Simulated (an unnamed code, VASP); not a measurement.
# HfSeS in two plane-wave programs, part 2 of 2

Aim: how closely do two programs agree when they are given the same cell, functional and k mesh? The cell is taken from a series of runs on this material, whose earlier steps may have relaxed, scaled, displaced or heated it; both programs get it as it stands.

VASP 6.6.1 and the unnamed code.

So far: Starting point; VASP: zone-centre phonons, PBEsol with D4.

## 3. The unnamed code: zone-centre phonons, PBEsol with D4

Level of this step: the unnamed code beside VASP: Kohn-Sham DFT, plane waves, PBEsol with D4 (unnamed code).

The unnamed code runs on its default PAW (the set named soft_2) files.

The same cell, functional, mesh and smearing now go to the unnamed code, which takes its cutoff from its data sets.

Input file input.yaml:

```yaml
crystal:
  lattice:
    - [3.6245334484, -2.826e-07, 0.0]
    - [-1.8122664794, 3.1389381845, 0.0]
    - [0.0, 0.0, 5.8735382465]
  atoms:
    - { symbol: Hf, position: [0.0, 0.0, 0.9872428837] }
    - { symbol: Se, position: [0.3333333333, 0.6666666667, 0.2646622932] }
    - { symbol: S, position: [0.6666666667, 0.3333333333, 0.7480948231] }
total_charge: -0.12
kpoints:
  mp_grid: { grid: [12, 12, 6] }
hamiltonian:
  xc: pbesol
  dispersion: d4
scf:
  occupations: { method: fermi_dirac, width: 0.1 }
  n_extra_bands: 9
output:
  eigenvalues: true
phonons:
  method: dfpt
```

Started as:

```bash
$ dft run input.yaml --threads 4 --pin off --max-ram 8192MiB --backend cpu --events-out ev --progress --plain --runs-dir out
```

Numbers of over 12 decimals in the logs are rounded to 6 here.

The log of the run:

```text
scf.n_extra_bands = 9 over 25 filled bands (N_el = 48.1): the run solves 34 bands
Engine: dft, aarch64-unknown-linux-gnu
Pseudopotentials: kind: paw
Pseudopotential: Hf, paw, valence charge 26, recommended cutoff 420 eV (normal), Hf.paw
Pseudopotential: Se, paw, valence charge 16, recommended cutoff 420 eV (normal), Se.paw
Pseudopotential: S, paw, valence charge 6, recommended cutoff 420 eV (normal), S.paw
Functional definition: PBEsol
  exchange = pbesol_x
  correlation = pbesol_c
Crystal: 3 atoms, lattice volume = 66.824 Å³
Basis set: ecut = 420 eV, 1303 PW (Γ), exchange–correlation on 50×50×80 points (8 copies of the dense FFT grid, shifted against one another)
Bands: 34, of which v1, the nominal top of the filled ones, is band 24 counted from 1 (23 counted from 0)
Symmetry: 6 space group operations
k-points: 242 of 864 (irreducible under 2 space group operations, time reversal used)
Non-local potential: Hf, projectors of the file, l = 0: 3, l = 1: 2, l = 2: 2, l = 3: 3
Non-local potential: Se, projectors of the file, l = 0: 2, l = 1: 2, l = 2: 3, l = 3: 1
Non-local potential: S, projectors of the file, l = 0: 2, l = 1: 2, l = 2: 2
PAW form: soft (Blöchl's): semilocal exchange-correlation on the pseudo side does not see the compensation charge
PAW frozen core: Hf, regenerated for the run's functional, and the local potential with it (the file was generated under x = pbe(κ = 0.804, μ = 0.219515), c = pbe(β = 0.066725))
PAW frozen core: Se, regenerated for the run's functional, and the local potential with it (the file was generated under x = pbe(κ = 0.804, μ = 0.219515), c = pbe(β = 0.066725))
PAW frozen core: S, regenerated for the run's functional, and the local potential with it (the file was generated under x = pbe(κ = 0.804, μ = 0.219515), c = pbe(β = 0.066725))
PAW one-centre angular grid: Hf, 590 points (default); XC on 64 Gauss nodes
PAW one-centre angular grid: Se, 590 points (default); XC on 64 Gauss nodes
PAW one-centre angular grid: S, 110 points (default); XC on 64 Gauss nodes
Initial density: superposition of atomic densities (neutral atoms scaled as one to the charged cell's electrons: chi_scale 0, normalization atom), corrected by the library's trained network
Initial wavefunctions: pseudopotential atomic-orbital guess
Functional: x = pbesol(κ = 0.804, μ = 0.123457), c = pbesol(β = 0.046)
SCF iter   1: F=—  HF=-21910.681730 eV  |F-HF|=—  |Δ(HF+E_count)|=         —  Δρ=1.12e-2  dr2=1.28e-1  ethr=1.77e-3  ⟨swp⟩=5.4  Hψ=31910  notcnv=0  defer=9
preconditioner: auto → LDOS  [metal: Δε(μ)=0.044 eV  Ē_g=14.290 eV  σ=0.100 eV  W_gap=0.11  n_scr=22 (ndim 8)  ℏωp=24.9 eV  f_vac=0.058  D(μ)=0.61/eV (n_scr^D=2)  β→1.0]
SCF iter   2: F=—  HF=-21910.678371 eV  |F-HF|=—  |Δ(HF+E_count)|=   3.36e-3  Δρ=9.47e-3  dr2=1.30e-1  ethr=2.66e-4  ⟨swp⟩=2.9  Hψ=18116  notcnv=0  defer=650
SCF iter   3: F=—  HF=-21910.639370 eV  |F-HF|=—  |Δ(HF+E_count)|=   3.90e-2  Δρ=1.38e-3  dr2=2.93e-3  ethr=2.66e-4  ⟨swp⟩=2.0  Hψ=15156  notcnv=0  defer=650
SCF iter   4: F=—  HF=-21910.638252 eV  |F-HF|=—  |Δ(HF+E_count)|=   1.12e-3  Δρ=5.35e-4  dr2=1.40e-4  ethr=6.10e-6  ⟨swp⟩=2.0  Hψ=13424  notcnv=0  defer=650
SCF iter   5: F=—  HF=-21910.638324 eV  |F-HF|=—  |Δ(HF+E_count)|=   7.21e-5  Δρ=2.00e-4  dr2=2.70e-5  ethr=2.92e-7  ⟨swp⟩=2.0  Hψ=13178  notcnv=0  defer=650
SCF iter   6: F=—  HF=-21910.638316 eV  |F-HF|=—  |Δ(HF+E_count)|=   8.74e-6  Δρ=2.80e-5  dr2=6.48e-7  ethr=5.62e-8  ⟨swp⟩=2.0  Hψ=13420  notcnv=0  defer=650
SCF iter   7: F=—  HF=-21910.638316 eV  |F-HF|=—  |Δ(HF+E_count)|=   5.00e-7  Δρ=9.24e-6  dr2=3.96e-8  ethr=1.35e-9  ⟨swp⟩=2.0  Hψ=13828  notcnv=0  defer=650
SCF iter   8: F=—  HF=-21910.638316 eV  |F-HF|=—  |Δ(HF+E_count)|=   3.62e-8  Δρ=2.39e-6  dr2=3.92e-9  ethr=8.22e-11  ⟨swp⟩=2.0  Hψ=11677  notcnv=0  defer=650
SCF iter   9: F=—  HF=-21910.638316 eV  |F-HF|=—  |Δ(HF+E_count)|=   1.17e-9  Δρ=6.54e-7  dr2=3.16e-10  ethr=8.15e-12  ⟨swp⟩=2.0  Hψ=13424  notcnv=0  defer=650
SCF iter  10: F=—  HF=-21910.638316 eV  |F-HF|=—  |Δ(HF+E_count)|=  3.27e-11  Δρ=2.20e-7  dr2=5.44e-11  ethr=1.00e-12  ⟨swp⟩=2.0  Hψ=13401  notcnv=0  defer=650
SCF iter  11: F=-21910.638316 eV  HF=-21910.638316 eV  |F-HF|=0.00e0  |Δ(HF+E_count)|=  1.46e-11  Δρ=7.02e-8  dr2=2.05e-12  ethr=1.00e-12  ⟨swp⟩=10.6  Hψ=43157  notcnv=0
SCF 1 converged in 11 iterations: F = -21910.638316 eV  dr2 = 2.05e-12
  greatest PAW one-centre occupation: 1.000 electrons in one spin orbital (limit 2), on the Se atom at site 1 (counted from 0), in its partial waves of l = 2
DFPT response loops at Γ: preconditioner auto → Kerker (q_TF=auto, 2.583 Å⁻¹) (partly filled bands, converged f_vac=0.047); β = 1.00, the filter's whole step (`scf.mixing.beta` (0.50) is not read by the response loops under this deck's `scf.mixing.preconditioner`; to damp them name `kerker` or `kerker_dos`, under which they read `scf.mixing.beta`, and type it under 1.00, their step now; both keys bind the ground state too); Broyden in place of MSR1
SCF converged after 11 iterations
Free energy (F): -21910.638316 eV
Harris-Foulkes:  -21910.638316 eV  (|F-HF|=0.00e0)
Internal energy: -21910.618039 eV  (E = F + TS)
E sigma→0 (E₀):  -21910.628178 eV
Entropy (-TS):   -0.020277 eV (-6.759 meV/atom)
Fermi energy:    11.584459 eV
--- Per-component energies (eV) ---
  E_band       = -504.984253
  E_kinetic    = 650.747955
  E_local      = -9962.303121  (includes V_loc(G=0)·N_el)
  E_nonlocal   = -1802.619959
  E_hartree    = 4714.131905
  E_xc         = -499.020937
  E_vxc        = -453.876313  (∫ρ·V_xc dr)
  E_paw        = -9258.292108  (= ΣΔE_a)
  E_vpaw       = 1634.803884  (= ΣTr[D̂ρ^β])
  E_aug_tail   = -0.000575  (compensation charges beyond the density's cutoff)
  E_ewald      = -5755.051856
  E_disp       = -0.530834  (pairwise vdW)
  E_core_change = 2.321491  (= ΣΔE_core)
  E_smearing   = -0.020277  (= −TS)
  E_closure    = 0.000000  (closes the sum)
  E_deformation_potential = -2.106784  (in the stress; not in F)
  Σ components = -21910.638316   (vs F -21910.638316, Δ=0.00e0)
--- Band table (eV; the first three rows and the last of 242) ---
  k-point 0: bands = [... 20 lower, 7.9543, 10.8830, 11.0021, 11.0021, 12.5210, 12.5210, 12.8935, 15.6033, ... 6 higher]
  k-point 1: bands = [... 20 lower, 7.9686, 10.2732, 10.9449, 10.9449, 12.5067, 12.5067, 13.0807, 15.9129, ... 6 higher]
  k-point 2: bands = [... 20 lower, 7.9981, 9.1621, 10.8345, 10.8345, 12.4777, 12.4777, 13.2333, 16.2629, ... 6 higher]
  k-point 241: bands = [... 20 lower, 7.7287, 8.3235, 8.7859, 9.1933, 12.9192, 13.1809, 14.6765, 15.8764, ... 6 higher]
--- Phonons (Γ-DFPT): 6 representative perturbations + reference, on 242 of 864 k-points (Σ response iterations 19) ---
  k mesh reduced under 2 symmetry operations, with k and −k counted as one. Each operation leaves every solved perturbation unchanged. A smaller set is not used because it would not reduce the number of displacements times k-points to solve
  ASR residual: 2.852e-4 → 0.000e0 eV/Å²; symmetrization residual: 3.547e-5 eV/Å²
  pairwise dispersion correction: d4 (s6 = 1.0, s8 = 1.71885698, s9 = 1.0, a1 = 0.47901421, a2_bohr = 5.96771589), with the weights of each atom's references fixed at the reference crystal's, and the forces and stress that the weights' published response gives there kept as a pressure on the atom's counted neighbours (hamiltonian.dispersion)
  ASR residual per site (eV/Å²): 2.85e-4 1.41e-5 4.65e-5
  Γ frequencies (cm⁻¹): 0.00 0.00 0.00 126.10 126.10 224.90 227.60 227.60 308.74
  non-analytic LO–TO correction: not included (Born effective charges unavailable; polar crystals: no LO–TO splitting at Γ)
```

Run time: 94 s. Hardware: 4 threads of Arm Neoverse V2, shared host; peak memory 1.8 GiB.

Reading the cycles: dr2 is the Hartree energy of the density residual (eV), the measure of convergence; HF is the Harris–Foulkes estimate of the energy, which meets the free energy F at convergence.

## 4. Comparison

Known differences besides the potentials themselves: the cutoff is 420 eV in the unnamed code and 500 eV in VASP; the unnamed code makes its cores anew for this functional, VASP keeps those of its PBE data sets; the unnamed code takes the dispersion share of the force constants at frozen C6 weights, VASP differentiates the full forces; VASP uses finite displacements, the unnamed code perturbation theory. Total energies have different zeros and are not compared.

Both answers:

| quantity | unnamed code | VASP | difference |
| --- | --- | --- | --- |
| optical mode 1 to 2 (cm⁻¹) | 126.1 | 125.9 | +0.12 % |
| optical mode 3 (cm⁻¹) | 224.9 | 225.2 | -0.13 % |
| optical mode 4 to 5 (cm⁻¹) | 227.6 | 227.4 | +0.09 % |
| optical mode 6 (cm⁻¹) | 308.7 | 309.6 | -0.29 % |

Modes are paired by rising frequency, not by their patterns, so a pair may set unlike modes beside each other; they are those without the splitting of longitudinal modes. The cell carries a charge of -0.12 e against a uniform background, so its pressure also hangs on how the neutralising background is counted, and in a defect's cell a gap may be the spacing between its levels.

## 5. Outcome

```json
{
 "r.m.s. difference of the optical zone-centre modes, each program's sorted by frequency (zone-centre phonons, PBEsol with D4)": "0.41 cm⁻¹"
}
```

What this shows: The r.m.s. difference of the optical zone-centre modes, each program's sorted by frequency is 0.41 cm⁻¹ (zone-centre phonons, PBEsol with D4). The data sets hold unlike numbers of valence electrons (48.12 in the unnamed code and 22.12 in VASP), so part of the differences may come from the potentials. Such differences can come from data sets, numerical settings and the points named under the comparisons, not from the functional's error against experiment.

[Lines on the potential files, build, host, timing and source positions are cut from VASP's logs without a mark.]

[Logs are printed without paths, hosts, clocks, repeated set-up lines and the standing remarks that a program may print on its own settings, such as how far it seeks lower states.]

[Hosts, paths, dates, database ids (printed as entryN), source tags and the programs' standing remarks are cut or masked in the printed files.]

[VASP runs that did not converge can be left out without a line of their own.]
